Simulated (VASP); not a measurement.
# YSi2Ru2 (I4/mmm) in VASP: notebook

The runs below take YSi2Ru2 through single point, relaxation of cell and atoms, with r2SCAN.

All numbers are computed with VASP 6.6.1; they aren't measurements. Logs are shortened: lines on timing, memory, paths and dates and some standing lists are left out, and cuts for length are marked.

### 1 The cell of the first run

The structure is tetragonal, space group I4/mmm (No. 139). Conventional cell: a = 4.156 Å, b = 4.156 Å, c = 9.537 Å, α = 90.00°, β = 90.00°, γ = 90.00°. Y (site symmetry 4/mmm) has 8 Ru at 3.16 Å and 10 Si at 3.17 to 3.58 Å and 4 Y at 4.16 Å within 4.2 Å. Within 3.2 Å of Si (site symmetry 4mm) lie 1 Si at 2.38 Å and 4 Ru at 2.40 Å and 4 Y at 3.17 Å. Within 3.2 Å of Ru (site symmetry -4m2) lie 4 Si at 2.40 Å and 4 Ru at 2.94 Å and 4 Y at 3.16 Å.

### 2 Single point, r2SCAN

The input, POSCAR:

```
YSi2Ru2
1.0
   -2.0778500000      2.0778500000      4.7685500000
    2.0778500000     -2.0778500000      4.7685500000
    2.0778500000      2.0778500000     -4.7685500000
Y Si Ru
1 2 2
Direct
    0.0000000000      0.0000000000      0.0000000000
    0.3750000000      0.3750000000      0.0000000000
    0.6250000000      0.6250000000      0.0000000000
    0.7500000000      0.2500000000      0.5000000000
    0.2500000000      0.7500000000      0.5000000000
```

The input, INCAR.step1:

```
  PREC = Accurate
  ENCUT = 520
  ISMEAR = 0
  SIGMA = 0.1
  LREAL = F
  LASPH = T
  NELM = 60
  NBANDS = 32
  GGA = PE
  ALGO = Normal
  EDIFF = 1E-4
  LWAVE = T
  LCHARG = F
```

The input, INCAR.step2:

```
  PREC = Accurate
  ENCUT = 520
  EDIFF = 1E-6
  ISMEAR = 0
  SIGMA = 0.1
  LREAL = F
  LASPH = T
  NELM = 60
  ALGO = Normal
  ISIF = 2
  LWAVE = F
  LCHARG = F
  METAGGA = R2SCAN
  LMIXTAU = T
  NBANDS = 32
  ISTART = 1
```

The input, KPOINTS:

```
regular mesh
0
Gamma
  6 6 6
```

Potentials or basis: VASP PAW PBE potentials, release 64 (Y_sv, Si, Ru_pv).

Started as:

```console
$ cat potpaw_PBE.64/Y_sv/POTCAR potpaw_PBE.64/Si/POTCAR potpaw_PBE.64/Ru_pv/POTCAR > POTCAR
$ cp INCAR.step1 INCAR
$ mpirun -np 1 vasp_std > vasp.out
$ cp INCAR.step2 INCAR
$ mpirun -np 1 vasp_std > vasp.out
```

OUTCAR:

```text
PREC = Accurate
   ENCUT = 520
   EDIFF = 1E-6
   ISMEAR = 0
   LREAL = F
   LASPH = T
   NELM = 60
   ISIF = 2
   METAGGA = R2SCAN
   ISTART = 1

 ion  position               nearest neighbor table
   1  0.000  0.000  0.000-   4 3.16   5 3.16   4 3.16   5 3.16   4 3.16   5 3.16   4 3.16   5 3.16
                             3 3.17   3 3.17   2 3.17   2 3.17   3 3.17   2 3.17   3 3.17   2 3.17
   2  0.375  0.375  0.000-   3 2.38   4 2.40   5 2.40   5 2.40   4 2.40   1 3.17   1 3.17   1 3.17
                             1 3.17   1 3.58
   3  0.625  0.625  0.000-   2 2.38   4 2.40   5 2.40   4 2.40   5 2.40   1 3.17   1 3.17   1 3.17
                             1 3.17   1 3.58
   4  0.750  0.250  0.500-   2 2.40   3 2.40   2 2.40   3 2.40   5 2.94   5 2.94   5 2.94   5 2.94
                             1 3.16   1 3.16   1 3.16   1 3.16
   5  0.250  0.750  0.500-   2 2.40   3 2.40   2 2.40   3 2.40   4 2.94   4 2.94   4 2.94   4 2.94
                             1 3.16   1 3.16   1 3.16   1 3.16

  LATTYP: Found a body centered tetragonal cell.
 ALAT       =     4.1557000000
 C/A-ratio  =     2.2949442934

  Lattice vectors:

 A1 = (  -2.0778500000,   2.0778500000,   4.7685500000)
 A2 = (   2.0778500000,  -2.0778500000,   4.7685500000)
 A3 = (   2.0778500000,   2.0778500000,  -4.7685500000)

Analysis of symmetry for initial positions (statically):
=====================================================================
 Subroutine PRICEL returns:
 Original cell was already a primitive cell.

 Routine SETGRP: Setting up the symmetry group for a
 body centered tetragonal supercell.

 Subroutine GETGRP returns: Found 16 space group operations
 (whereof 16 operations were pure point group operations)
 out of a pool of 16 trial point group operations.

The static configuration has the point symmetry D_4h.

Analysis of symmetry for dynamics (positions and initial velocities):
=====================================================================
 Subroutine PRICEL returns:
 Original cell was already a primitive cell.

 Routine SETGRP: Setting up the symmetry group for a
 body centered tetragonal supercell.

 Subroutine GETGRP returns: Found 16 space group operations
 (whereof 16 operations were pure point group operations)
 out of a pool of 16 trial point group operations.

The dynamic configuration has the point symmetry D_4h.

 Subroutine INISYM returns: Found 16 space group operations
 (whereof 16 operations are pure point group operations),
 and found     1 'primitive' translations

----------------------------------------------------------------------------------------

                                     Primitive cell

  volume of cell :      82.3521

  direct lattice vectors                    reciprocal lattice vectors
    -2.077850000  2.077850000  4.768550000     0.000000000  0.240633347  0.104853677
     2.077850000 -2.077850000  4.768550000     0.240633347  0.000000000  0.104853677
     2.077850000  2.077850000 -4.768550000     0.240633347  0.240633347  0.000000000

  length of vectors
     5.601248999  5.601248999  5.601248999     0.262485621  0.262485621  0.340306943

  position of ions in fractional coordinates (direct lattice)
     0.000000000  0.000000000  0.000000000
     0.375000000  0.375000000  0.000000000
     0.625000000  0.625000000  0.000000000
     0.750000000  0.250000000  0.500000000
     0.250000000  0.750000000  0.500000000

  ion indices of the primitive-cell ions
   primitive index   ion index
                 1           1
                 2           2
                 3           3
                 4           4
                 5           5

----------------------------------------------------------------------------------------

 KPOINTS: regular mesh

Automatic generation of k-mesh.
 Grid dimensions read from file:
 generate k-points for:    6    6    6

 Generating k-lattice:

  Cartesian coordinates                     Fractional coordinates (reciprocal lattice)
     0.000000000  0.040105558  0.017475613     0.166666667 -0.000000000  0.000000000
     0.040105558  0.000000000  0.017475613    -0.000000000  0.166666667  0.000000000
     0.040105558  0.040105558  0.000000000     0.000000000  0.000000000  0.166666667

  Length of vectors
     0.043747603  0.043747603  0.056717824

  Shift w.r.t. Gamma in fractional coordinates (k-lattice)
     0.000000000  0.000000000  0.000000000

 Subroutine IBZKPT returns following result:
 ===========================================

 Found     30 irreducible k-points:

 Following reciprocal coordinates:
            Coordinates               Weight
  0.000000  0.000000  0.000000      1.000000
  0.166667 -0.000000  0.000000      8.000000
  0.333333  0.000000  0.000000      8.000000
  0.500000  0.000000  0.000000      4.000000
  0.166667  0.166667  0.000000      8.000000
  0.333333  0.166667  0.000000     16.000000
[... 16 lines left out ...]
 -0.333333 -0.333333  0.166667      8.000000
[... 36 lines left out ...]
  Fermi-wavevector in a.u.,A,eV,Ry     =   1.357946  2.566146 25.089384  1.844018
  Thomas-Fermi vector in A             =   2.484821
   LORBIT       =      0    0 simple, 1 ext, 2 COOP (PROOUT), +10 PAW based schemes
   METAGGA = R2SCAN    functional components
   LHFCALC =     F    Hartree Fock is set to
   AEXX    =    0.0000 exact exchange contribution
   IVDW    =     0    specifies the selected vdW correction
   LEPSILON=     F    determine dielectric tensor
   LRPA    =     F    only Hartree local field effects (RPA)
 non-spin polarized calculation
 Gauss-broadening in eV      SIGMA  =   0.10
  energy-cutoff  :      520.00
  volume of cell :       82.35
 maximum number of plane-waves:      2239
 NGX is ok and might be reduce to    42
   NGX = 21   NGY = 21   NGZ = 21

 number of electron      47.0000006 magnetization

 Free energy of the ion-electron system (eV)
  ---------------------------------------------------
  ext. energy  EPLUGINS =         0.00000000
  ---------------------------------------------------
  free energy    TOTEN  =       -93.49277774 eV

  energy without entropy =      -93.48489174  energy(sigma->0) =      -93.48883474

 E-fermi :   8.5302     XC(G=0): -12.6327

 val. band max:        8.5177741632   @ k =   0.5000   0.5000   0.5000
 cond. band min:       8.6065672236   @ k =   0.3333   0.3333   0.0000
 fundamental gap:      0.0887930604
 Fermi energy:         8.5301580695

 k-point     1 :       0.0000    0.0000    0.0000
  band No.  band energies     occupation
      1     -35.3808      2.00000
      2     -35.0700      2.00000
      3     -35.0700      2.00000
      4     -34.8739      2.00000
      5     -34.8319      2.00000
      6     -34.8319      2.00000
[... 24 lines left out ...]
     31      14.0738      0.00000
     32      15.1279      0.00000

 k-point     2 :       0.1667   -0.0000    0.0000
  band No.  band energies     occupation
      1     -35.3826      2.00000
      2     -35.0557      2.00000
      3     -35.0542      2.00000
      4     -34.8682      2.00000
      5     -34.8486      2.00000
      6     -34.8481      2.00000
[... 24 lines left out ...]
     31      14.1581      0.00000
     32      14.7067      0.00000

 k-point     3 :       0.3333    0.0000    0.0000
  band No.  band energies     occupation
      1     -35.3863      2.00000
      2     -35.0148      2.00000
      3     -35.0110      2.00000
      4     -34.8945      2.00000
      5     -34.8920      2.00000
      6     -34.8546      2.00000
[... 24 lines left out ...]
     31      14.1911      0.00000
     32      15.0071      0.00000

 k-point     4 :       0.5000    0.0000    0.0000
  band No.  band energies     occupation
      1     -35.3882      2.00000
      2     -34.9583      2.00000
      3     -34.9530      2.00000
      4     -34.9517      2.00000
      5     -34.9517      2.00000
      6     -34.8434      2.00000
[... 654 lines left out ...]
     31      13.7300      0.00000
     32      14.8784      0.00000

 k-point    23 :      -0.3333   -0.3333    0.1667
  band No.  band energies     occupation
      1     -35.3955      2.00000
      2     -35.0766      2.00000
      3     -35.0051      2.00000
      4     -34.9010      2.00000
      5     -34.8515      2.00000
      6     -34.8260      2.00000
[... 24 lines left out ...]
     31      14.1468      0.00000
     32      14.6114      0.00000

 k-point    24 :      -0.1667   -0.3333    0.1667
  band No.  band energies     occupation
      1     -35.3918      2.00000
      2     -35.0551      2.00000
      3     -35.0543      2.00000
      4     -34.8592      2.00000
      5     -34.8485      2.00000
      6     -34.8481      2.00000
[... 24 lines left out ...]
     31      14.0023      0.00000
     32      14.0704      0.00000

 [... further k-points ...]

------------------------ aborting loop because EDIFF is reached ----------------------------------------

  FORCE on cell =-STRESS in cart. coord.  units (eV):
  Direction    XX          YY          ZZ          XY          YZ          ZX
  --------------------------------------------------------------------------------------
  -------------------------------------------------------------------------------------
  Total       -0.9176388     -0.9176388      0.0183927      0.0000000      0.0000000      0.0000000
  in kB      -17.8528529    -17.8528529      0.3578347      0.0000000      0.0000000      0.0000000
  external PRESSURE =     -11.7826237 kB  Pullay stress =       0.0000000 kB

 VOLUME and BASIS-vectors are now :
 -----------------------------------------------------------------------------
  energy-cutoff  :      520.00
  volume of cell :       82.35
      direct lattice vectors                 reciprocal lattice vectors
    -2.077850000  2.077850000  4.768550000     0.000000000  0.240633347  0.104853677
     2.077850000 -2.077850000  4.768550000     0.240633347  0.000000000  0.104853677
     2.077850000  2.077850000 -4.768550000     0.240633347  0.240633347  0.000000000

 POSITION                                       TOTAL-FORCE (eV/Angst)
 -----------------------------------------------------------------------------------
      0.00000      0.00000      0.00000        -0.000000     -0.000000     -0.000000
      0.00000      0.00000      3.57641        -0.000000     -0.000000     -1.275130
      0.00000      0.00000      5.96069         0.000000      0.000000      1.275130
     -0.00000      2.07785      2.38428        -0.000000     -0.000000     -0.000000
      2.07785     -0.00000      2.38428        -0.000000     -0.000000      0.000000
 -----------------------------------------------------------------------------------
    total drift:                                0.000000     -0.000000     -0.000000

  FREE ENERGIE OF THE ION-ELECTRON SYSTEM (eV)
  ---------------------------------------------------
  free  energy   TOTEN  =       -93.4927777415 eV

  energy  without entropy=      -93.4848917409  energy(sigma->0) =      -93.48883474
```

It took 8.5 min on 1 thread of Intel Xeon Platinum 8259CL at 2.50GHz (Skylake/Cascade Lake), shared host; peak memory 0.34 GiB.

What came out:

```
Free energy            : -93.4928 eV
Pressure               : -1.2 GPa
Largest force          : 1.275 eV/Å
Band gap on the k mesh : zero (an odd number of electrons rules out a gap without spin polarisation)
```

Forces in eV/Å, atoms in the order of the input:
```
Y    0.000  0.000  0.000
Si   0.000  0.000 -1.275
Si   0.000  0.000  1.275
Ru   0.000  0.000  0.000
Ru   0.000  0.000  0.000
```

Stress tensor (GPa, compression positive):
```
-1.79  0.00  0.00
 0.00 -1.79  0.00
 0.00  0.00  0.04
```

Caveat: the PAW data sets were made with another functional, which shifts forces and pressure a little.

### 3 Single point, r2SCAN

This run uses another cell than the first one, of 16.54 Å³/atom.

The input, POSCAR:

```
YSi2Ru2
1.0
   -2.0819537689      2.0819537689      4.7689483725
    2.0819537689     -2.0819537689      4.7689483725
    2.0819537689      2.0819537689     -4.7689483725
Y Si Ru
1 2 2
Direct
    0.0000000000      0.0000000000      0.0000000000
    0.3671064074      0.3671064074      0.0000000000
    0.6328935926      0.6328935926      0.0000000000
    0.7500000000      0.2500000000      0.5000000000
    0.2500000000      0.7500000000      0.5000000000
```

The input, INCAR.step1:

```
SYSTEM = YSi2Ru2
ALGO = Normal
EDIFF = 1E-4
ENCUT = 520
GGA = PE
ISMEAR = 0
LASPH = .True.
LCHARG = .False.
LREAL = .False.
LWAVE = .True.
NBANDS = 32
NELM = 100
PREC = Accurate
SIGMA = 0.1
```

The input, INCAR.step2:

```
SYSTEM = YSi2Ru2
ALGO = Normal
EDIFF = 1E-6
ENCUT = 520
ISIF = 2
ISMEAR = 0
ISTART = 1
LASPH = .True.
LCHARG = .False.
LMIXTAU = .True.
LREAL = .False.
LWAVE = .False.
METAGGA = R2SCAN
NBANDS = 32
NELM = 100
PREC = Accurate
SIGMA = 0.1
```

The input, KPOINTS:

```
k-points
0
Gamma
  6 6 6
  0 0 0
```

Potentials or basis: VASP PAW PBE potentials, release 64 (Y_sv, Si, Ru_pv).

Started as:

```console
$ cat potpaw_PBE.64/Y_sv/POTCAR potpaw_PBE.64/Si/POTCAR potpaw_PBE.64/Ru_pv/POTCAR > POTCAR
$ cp INCAR.step1 INCAR
$ mpirun -np 1 vasp_std > vasp.out
$ cp INCAR.step2 INCAR
$ mpirun -np 1 vasp_std > vasp.out
```

It took 7.7 min on 1 thread of Intel Xeon Platinum 8259CL at 2.50GHz (Skylake/Cascade Lake), shared host; peak memory 0.35 GiB.

It converged, with:

| Quantity | Value |
| --- | --- |
| Free energy | -93.5791 eV |
| Pressure | 0.3 GPa |
| Largest force | 0.056 eV/Å |
| Band gap on the k mesh | zero (an odd number of electrons rules out a gap without spin polarisation) |

Forces on the atoms (eV/Å):
```
Y    0.000  0.000  0.000
Si   0.000  0.000  0.056
Si   0.000  0.000 -0.056
Ru   0.000  0.000  0.000
Ru   0.000  0.000  0.000
```

Stress tensor (GPa, compression positive):
```
0.31 0.00 0.00
0.00 0.31 0.00
0.00 0.00 0.17
```

Levels at points of the mesh, in eV from the Fermi level:
| k point | band 21 | band 22 | band 23 | band 24 | band 25 | band 26 |
| --- | --- | --- | --- | --- | --- | --- |
| (0.00, 0.00, 0.00) | -0.48 | -0.42 | -0.42 | -0.32 | 0.12 | 1.57 |
| (0.50, 0.00, 0.00) | -2.02 | -1.90 | -0.86 | -0.25 | 1.04 | 3.14 |
| (0.50, 0.50, 0.00) | -2.09 | -0.94 | -0.79 | -0.67 | -0.51 | 1.89 |
| (0.50, 0.50, 0.50) | -0.24 | 0.36 | 0.36 | 1.47 | 1.57 | 2.71 |

Caveat: the PAW data sets were made with another functional, which shifts forces and pressure a little.

### 4 Relaxation of cell and atoms, r2SCAN

The input, POSCAR:

```
YSi2Ru2
1.0
   -2.0778500000      2.0778500000      4.7685500000
    2.0778500000     -2.0778500000      4.7685500000
    2.0778500000      2.0778500000     -4.7685500000
Y Si Ru
1 2 2
Direct
    0.0000000000      0.0000000000      0.0000000000
    0.3750000000      0.3750000000      0.0000000000
    0.6250000000      0.6250000000      0.0000000000
    0.7500000000      0.2500000000      0.5000000000
    0.2500000000      0.7500000000      0.5000000000
```

The input, INCAR.step1:

```
SYSTEM = YSi2Ru2
PREC = Accurate ; ENCUT = 600
ISMEAR = 0 ; SIGMA = 0.1
LREAL = .False. ; LASPH = .True.
NELM = 100 ; GGA = PE
ALGO = Normal ; EDIFF = 1E-4
LWAVE = .True. ; LCHARG = .False.
```

The input, INCAR.step2:

```
SYSTEM = YSi2Ru2
PREC = Accurate ; ENCUT = 600
EDIFF = 1E-6 ; ISMEAR = 0
SIGMA = 0.1 ; LREAL = .False.
LASPH = .True. ; NELM = 100
ALGO = Normal ; ISIF = 3
LWAVE = .False. ; LCHARG = .False.
METAGGA = R2SCAN ; LMIXTAU = .True.
IBRION = 2 ; NSW = 100
EDIFFG = -0.05 ; ISTART = 1
```

The input, KPOINTS:

```
Automatic mesh
0
Gamma
  6 6 6
  0 0 0
```

Started as:

```console
$ cat potpaw_PBE.64/Y_sv/POTCAR potpaw_PBE.64/Si/POTCAR potpaw_PBE.64/Ru_pv/POTCAR > POTCAR
$ cp INCAR.step1 INCAR
$ mpirun -np 1 vasp_std > vasp.out
$ cp INCAR.step2 INCAR
$ mpirun -np 1 vasp_std > vasp.out
```

Run time: 65 min. Hardware: 1 thread of Intel Xeon 8259CL, shared host; peak memory 0.46 GiB.

The run converged. Its results:

```
Free energy                           : -93.5778 eV
Relaxed volume                        : 16.55 Å³/atom
Relaxed cell                          : a = 5.609 Å, b = 5.609 Å, c = 5.609 Å, α = 136.43°, β = 136.43°, γ = 63.31°
Space group after relaxing (to 0.1 Å) : I4/mmm (No. 139)
Energy gained by relaxing             : 17.3 meV/atom
Ionic steps                           : 6
Pressure after relaxing               : 0.1 GPa
Largest force after relaxing          : 0.028 eV/Å
Band gap on the k mesh                : zero (an odd number of electrons rules out a gap without spin polarisation)
```

Forces on the atoms (eV/Å):
```
Y    0.000  0.000  0.000
Si   0.000  0.000  0.028
Si   0.000  0.000 -0.028
Ru   0.000  0.000  0.000
Ru   0.000  0.000  0.000
```

Stress tensor (GPa, compression positive):
```
 0.19  0.00  0.00
 0.00  0.19  0.00
 0.00  0.00 -0.13
```

Step by step:
```
step  energy change (eV)  largest force (eV/Å)  pressure (GPa)  volume (Å³)
   1              0.0000                1.2757           -1.17        82.35
   2             -0.0590                0.0683            4.15        80.92
   3             -0.0654                0.2380            2.73        81.26
   4             -0.0790                0.0108           -2.00        83.88
   5             -0.0851                0.0691           -0.36        82.93
   6             -0.0865                0.0283            0.08        82.77
```

Final structure:
```xyz
5
Lattice="-2.0817 2.0817 4.7748 2.0817 -2.0817 4.7748 2.0817 2.0817 -4.7748" Properties=species:S:1:pos:R:3 pbc="T T T"
Y     2.0817    2.0817    4.7748
Si    0.0000    0.0000    3.5071
Si    0.0000    0.0000    6.0425
Ru    0.0000    2.0817    2.3874
Ru    2.0817    0.0000    2.3874
```

Levels at points of the mesh, in eV from the Fermi level:
| k point | band 19 | band 20 | band 21 | band 22 | band 23 | band 24 | band 25 | band 26 | band 27 | band 28 |
| --- | --- | --- | --- | --- | --- | --- | --- | --- | --- | --- |
| (0.00, 0.00, 0.00) | -1.86 | -0.90 | -0.48 | -0.41 | -0.41 | -0.31 | 0.12 | 1.57 | 3.33 | 3.44 |
| (0.50, 0.00, 0.00) | -2.42 | -2.05 | -2.01 | -1.90 | -0.87 | -0.25 | 1.03 | 3.14 | 3.22 | 3.71 |
| (0.50, 0.50, 0.00) | -2.45 | -2.25 | -2.09 | -0.94 | -0.79 | -0.67 | -0.51 | 1.90 | 2.14 | 4.12 |
| (0.50, 0.50, 0.50) | -2.46 | -2.46 | -0.23 | 0.37 | 0.37 | 1.45 | 1.57 | 2.71 | 2.76 | 4.06 |

Caveat: the PAW data sets were made with another functional, which shifts forces and pressure a little; the relaxation stopped at a loose force limit of 0.05 eV/Å, so its end isn't a converged minimum. Zero-point motion and thermal expansion aren't in these numbers.

### 5 Overview

| task | cell | cutoff (eV) | gap on the mesh (eV) | pressure (GPa) | largest force (eV/Å) |
| --- | --- | --- | --- | --- | --- |
| single point | a = 5.601 Å, angles 136.5, 136.5, 63.3°, 5 atoms, atomic positions A | 520 | none | -1.2 | 1.28 |
| single point | a = 5.605 Å, angles 136.4, 136.4, 63.4°, 5 atoms, atomic positions B | 520 | none | 0.3 | 0.06 |
| relaxation of cell and atoms | relaxed from a = 5.601 Å, angles 136.5, 136.5, 63.3°, 5 atoms, atomic positions A | 600 | none | 0.1 | 0.03 |

Alike in all rows: level r2SCAN; potentials or basis VASP PAW PBE potentials, release 64 (Y_sv, Si, Ru_pv); no spin polarisation; k mesh 6 × 6 × 6; smearing gaussian 0.1 eV.

Caveats: the PAW data sets were made with another functional, which shifts forces and pressure a little; the relaxation stopped at a loose force limit of 0.05 eV/Å, so its end isn't a converged minimum (at least some runs).

Total energies depend on the potentials used, so only differences within one code and one set of settings carry meaning.
